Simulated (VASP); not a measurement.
# Ba3Ta2ZnO9 (P-3m1) in VASP: notebook, part 2 of 2

VASP 6.6.1. The steps go on from the part before.

## 3. Electric field gradients, r2SCAN

Input file POSCAR:

```
Ba3Ta2ZnO9
1.0
    5.8522001143      0.0000000000      0.0000000000
   -2.9261000571      5.0681539670      0.0000000000
    0.0000000000      0.0000000000      7.1850290000
Ba Ta Zn O
3 2 1 9
Direct
    0.3333333333      0.6666666667      0.6622250000
    0.6666666667      0.3333333333      0.3377750000
    0.0000000000      0.0000000000      0.0000000000
    0.3333333333      0.6666666667      0.1750200000
    0.6666666667      0.3333333333      0.8249800000
    0.0000000000      0.0000000000      0.5000000000
    0.1727790000      0.8272210000      0.3228510000
    0.8272210000      0.1727790000      0.6771490000
    0.1727790000      0.3455580000      0.3228510000
    0.8272210000      0.6544420000      0.6771490000
    0.6544420000      0.8272210000      0.3228510000
    0.3455580000      0.1727790000      0.6771490000
    0.5000000000      0.0000000000      0.0000000000
    0.0000000000      0.5000000000      0.0000000000
    0.5000000000      0.5000000000      0.0000000000
```

Input file INCAR.step1:

```
PREC = Accurate
ENCUT = 520
ISMEAR = -1
SIGMA = 0.02
LREAL = Auto
LASPH = True
NELM = 100
NBANDS = 72
GGA = PE
ALGO = Normal
EDIFF = 1E-4
LWAVE = True
LCHARG = False
```

Input file INCAR.step2:

```
PREC = Accurate
ENCUT = 520
EDIFF = 1E-8
ISMEAR = -1
SIGMA = 0.02
LREAL = Auto
LASPH = True
NELM = 100
ALGO = Normal
ISIF = 2
LWAVE = False
LCHARG = False
METAGGA = R2SCAN
LMIXTAU = True
LEFG = True
NBANDS = 72
ISTART = 1
```

Input file KPOINTS:

```
Automatic mesh
0
Gamma
  5 5 3
```

Potentials or basis: VASP PAW PBE potentials, release 64 (Ba_sv, Ta_pv, Zn, O).

The run is started by

```sh
cat potpaw_PBE.64/Ba_sv/POTCAR potpaw_PBE.64/Ta_pv/POTCAR potpaw_PBE.64/Zn/POTCAR potpaw_PBE.64/O/POTCAR > POTCAR
cp INCAR.step1 INCAR
mpirun -np 1 vasp_std > vasp.out
cp INCAR.step2 INCAR
mpirun -np 1 vasp_std > vasp.out
```

OUTCAR:

```text
PREC = Accurate
   ENCUT = 520
   EDIFF = 1E-8
   ISMEAR = -1
   LREAL = Auto
   LASPH = True
   NELM = 100
   ISIF = 2
   METAGGA = R2SCAN
   ISTART = 1

 ion  position               nearest neighbor table
   1  0.333  0.667  0.662-  12 2.93  10 2.93   8 2.93   8 2.93  12 2.93  10 2.93   7 2.93   9 2.93
                            11 2.93  13 2.96  14 2.96  15 2.96   4 3.50   6 3.57   6 3.57   6 3.57
   2  0.667  0.333  0.338-  11 2.93   9 2.93   7 2.93   7 2.93  11 2.93   9 2.93   8 2.93  10 2.93
                            12 2.93  13 2.96  14 2.96  15 2.96   5 3.50   6 3.57   6 3.57   6 3.57
   3  0.000  0.000  0.000-   7 2.91   8 2.91   9 2.91  10 2.91  11 2.91  12 2.91  14 2.93  14 2.93
                            13 2.93  13 2.93  15 2.93  15 2.93   6 3.59   6 3.59   4 3.61   5 3.61
   4  0.333  0.667  0.175-   7 1.94   9 1.94  11 1.94  13 2.11  14 2.11  15 2.11   1 3.50   2 3.58
                             2 3.58   2 3.58   3 3.61   3 3.61   3 3.61   1 3.68
   5  0.667  0.333  0.825-   8 1.94  10 1.94  12 1.94  13 2.11  14 2.11  15 2.11   2 3.50   1 3.58
                             1 3.58   1 3.58   3 3.61   3 3.61   3 3.61   2 3.68
   6  0.000  0.000  0.500-   7 2.17   8 2.17   9 2.17  10 2.17  11 2.17  12 2.17   1 3.57   2 3.57
                             1 3.57   2 3.57   2 3.57   1 3.57   3 3.59   3 3.59
   7  0.173  0.827  0.323-   4 1.94   6 2.17   3 2.91   2 2.93   2 2.93   1 2.93
   8  0.827  0.173  0.677-   5 1.94   6 2.17   3 2.91   1 2.93   1 2.93   2 2.93
   9  0.173  0.346  0.323-   4 1.94   6 2.17   3 2.91   2 2.93   2 2.93   1 2.93
  10  0.827  0.654  0.677-   5 1.94   6 2.17   3 2.91   1 2.93   1 2.93   2 2.93
  11  0.654  0.827  0.323-   4 1.94   6 2.17   3 2.91   2 2.93   2 2.93   1 2.93
  12  0.346  0.173  0.677-   5 1.94   6 2.17   3 2.91   1 2.93   1 2.93   2 2.93
  13  0.500  0.000  0.000-   4 2.11   5 2.11   3 2.93   3 2.93   1 2.96   2 2.96
  14  0.000  0.500  0.000-   4 2.11   5 2.11   3 2.93   3 2.93   1 2.96   2 2.96
  15  0.500  0.500  0.000-   4 2.11   5 2.11   3 2.93   3 2.93   1 2.96   2 2.96

  LATTYP: Found a hexagonal cell.
 ALAT       =     5.8522001143
 C/A-ratio  =     1.2277483442

  Lattice vectors:

 A1 = (   5.8522001143,   0.0000000000,   0.0000000000)
 A2 = (  -2.9261000571,   5.0681539670,   0.0000000000)
 A3 = (   0.0000000000,   0.0000000000,   7.1850290000)

Analysis of symmetry for initial positions (statically):
=====================================================================
 Subroutine PRICEL returns:
 Original cell was already a primitive cell.

 Routine SETGRP: Setting up the symmetry group for a
 hexagonal supercell.

 Subroutine GETGRP returns: Found 12 space group operations
 (whereof 12 operations were pure point group operations)
 out of a pool of 24 trial point group operations.

The static configuration has the point symmetry D_3d.

Analysis of symmetry for dynamics (positions and initial velocities):
=====================================================================
 Subroutine PRICEL returns:
 Original cell was already a primitive cell.

 Routine SETGRP: Setting up the symmetry group for a
 hexagonal supercell.

 Subroutine GETGRP returns: Found 12 space group operations
 (whereof 12 operations were pure point group operations)
 out of a pool of 24 trial point group operations.

The dynamic configuration has the point symmetry D_3d.

[... 1062 lines left out ...]
  Total       -4.9898117     -4.9898117     -4.4172002     -0.0000000      0.0000000      0.0000000
  in kB      -37.5143348    -37.5143348    -33.2093345     -0.0000000      0.0000000      0.0000000
  external PRESSURE =     -36.0793347 kB  Pullay stress =       0.0000000 kB

 VOLUME and BASIS-vectors are now :
 -----------------------------------------------------------------------------
  energy-cutoff  :      520.00
  volume of cell :      213.11
      direct lattice vectors                 reciprocal lattice vectors
     5.852200114  0.000000000  0.000000000     0.170875907  0.098655251  0.000000000
    -2.926100057  5.068153967  0.000000000     0.000000000  0.197310501  0.000000000
     0.000000000  0.000000000  7.185029000     0.000000000  0.000000000  0.139178283

 POSITION                                       TOTAL-FORCE (eV/Angst)
 -----------------------------------------------------------------------------------
     -0.00000      3.37877      4.75811        -0.000000      0.000000     -0.020764
      2.92610      1.68938      2.42692        -0.000000      0.000000      0.020764
      0.00000      0.00000      0.00000        -0.000000      0.000000     -0.000000
     -0.00000      3.37877      1.25752         0.000000      0.000000      0.152354
      2.92610      1.68938      5.92751        -0.000000      0.000000     -0.152354
      0.00000      0.00000      3.59251        -0.000000      0.000000     -0.000000
     -1.40939      4.19248      2.31969         0.144686     -0.083534     -0.095291
      4.33549      0.87567      4.86534        -0.144686      0.083534      0.095291
      0.00000      1.75134      2.31969         0.000000      0.167069     -0.095291
      2.92610      3.31681      4.86534        -0.000000     -0.167069      0.095291
      1.40939      4.19248      2.31969        -0.144686     -0.083534     -0.095291
      1.51671      0.87567      4.86534         0.144686      0.083534      0.095291
      2.92610      0.00000      0.00000        -0.000000      0.000000     -0.000000
     -1.46305      2.53408      0.00000        -0.000000      0.000000     -0.000000
      1.46305      2.53408      0.00000         0.000000      0.000000     -0.000000
 -----------------------------------------------------------------------------------
    total drift:                                0.000000      0.000000      0.000000

  FREE ENERGIE OF THE ION-ELECTRON SYSTEM (eV)
  ---------------------------------------------------
  free  energy   TOTEN  =      -285.3799968555 eV

  energy  without entropy=     -285.3799968555  energy(sigma->0) =     -285.37999686

 Electric field gradients (V/A^2)
---------------------------------------------------------------------
 ion       V_xx      V_yy      V_zz      V_xy      V_xz      V_yz
---------------------------------------------------------------------
   1      -3.676    -3.677     7.353    -0.001    -0.000     0.000
   2      -3.676    -3.677     7.353    -0.001    -0.000     0.000
   3       5.733     5.733   -11.466    -0.001    -0.000     0.000
   4     -12.899   -12.898    25.798     0.001    -0.000     0.000
   5     -12.899   -12.898    25.798     0.001    -0.000     0.000
   6       1.747     1.755    -3.501     0.007     0.000    -0.000
   7       2.293    -6.715     4.422    -7.802   -14.193     8.194
   8       2.293    -6.715     4.422    -7.802   -14.193     8.194
   9     -11.221     6.800     4.421     0.001    -0.000   -16.389
  10     -11.221     6.800     4.421     0.001    -0.000   -16.389
  11       2.294    -6.715     4.421     7.804    14.193     8.194
  12       2.294    -6.715     4.421     7.804    14.193     8.194
  13     -14.374    20.286    -5.912     0.002     0.000   -15.121
  14      11.620    -5.708    -5.912    15.009    13.095     7.561
  15      11.620    -5.709    -5.912   -15.007   -13.095     7.561
---------------------------------------------------------------------

 Electric field gradients after diagonalization (V/A^2)
 (convention: |V_zz| > |V_xx| > |V_yy|)
----------------------------------------------------------------------
 ion       V_xx      V_yy      V_zz     asymmetry (V_yy - V_xx)/ V_zz
----------------------------------------------------------------------
   1      -3.677    -3.676     7.353       0.000
   2      -3.677    -3.676     7.353       0.000
   3       5.734     5.732   -11.466       0.000
   4     -12.899   -12.898    25.798       0.000
   5     -12.899   -12.898    25.798       0.000
   6       1.759     1.743    -3.501       0.005
   7     -11.219   -10.822    22.041       0.018
   8     -11.219   -10.822    22.041       0.018
   9     -11.221   -10.821    22.042       0.018
  10     -11.221   -10.821    22.042       0.018
  11     -11.221   -10.821    22.042       0.018
  12     -11.221   -10.821    22.042       0.018
  13     -14.374   -12.819    27.193       0.057
  14     -14.374   -12.819    27.193       0.057
  15     -14.373   -12.819    27.191       0.057
----------------------------------------------------------------------

           NMR quadrupolar parameters

 Cq : quadrupolar parameter    Cq=e*Q*V_zz/h
 eta: asymmetry parameters     (V_yy - V_xx)/ V_zz
 Q  : nuclear electric quadrupole moment in mb (millibarn)
----------------------------------------------------------------------
 ion       Cq(MHz)       eta       Q (mb)
----------------------------------------------------------------------
   1       0.018       0.000       1.000
   2       0.018       0.000       1.000
   3      -0.028       0.000       1.000
   4       0.062       0.000       1.000
   5       0.062       0.000       1.000
   6      -0.008       0.005       1.000
   7       0.053       0.018       1.000
   8       0.053       0.018       1.000
   9       0.053       0.018       1.000
  10       0.053       0.018       1.000
  11       0.053       0.018       1.000
  12       0.053       0.018       1.000
  13       0.066       0.057       1.000
  14       0.066       0.057       1.000
  15       0.066       0.057       1.000
----------------------------------------------------------------------
```

Wall time 11 min (1 thread of Intel Xeon 6975P-C (Granite Rapids), shared host); peak memory 0.46 GiB.

Results:

```yaml
Free_energy: -285.3800 eV
Pressure: -3.6 GPa
Largest_force: 0.192 eV/Å
Band_gap_on_the_k_mesh: 3.84 eV, indirect (least direct gap 4.02 eV)
```

Forces in eV/Å, atoms in the order of the input:
```
Ba   0.000  0.000 -0.021
Ba   0.000  0.000  0.021
Ba   0.000  0.000  0.000
Ta   0.000  0.000  0.152
Ta   0.000  0.000 -0.152
Zn   0.000  0.000  0.000
O    0.145 -0.084 -0.095
O   -0.145  0.084  0.095
O    0.000  0.167 -0.095
O    0.000 -0.167  0.095
O   -0.145 -0.084 -0.095
O    0.145  0.084  0.095
O    0.000  0.000  0.000
O    0.000  0.000  0.000
O    0.000  0.000  0.000
```

Electric field gradients, principal values (V/Å²):
```csv
atom,Vxx,Vyy,Vzz
1 Ba,-3.676,-3.677,7.353
2 Ba,-3.676,-3.677,7.353
3 Ba,5.732,5.734,-11.466
4 Ta,-12.898,-12.899,25.798
5 Ta,-12.898,-12.899,25.798
6 Zn,1.743,1.759,-3.501
7 O,-10.822,-11.219,22.041
8 O,-10.822,-11.219,22.041
9 O,-10.821,-11.221,22.042
10 O,-10.821,-11.221,22.042
11 O,-10.821,-11.221,22.042
12 O,-10.821,-11.221,22.042
13 O,-12.819,-14.374,27.193
14 O,-12.819,-14.374,27.193
15 O,-12.819,-14.373,27.191
```

Caveat: the PAW data sets were made with another functional, which shifts forces and pressure a little; spin-orbit coupling is left out, which moves the levels of the heavy elements; an odd mesh through Γ misses points on the zone boundary, where band edges often lie.
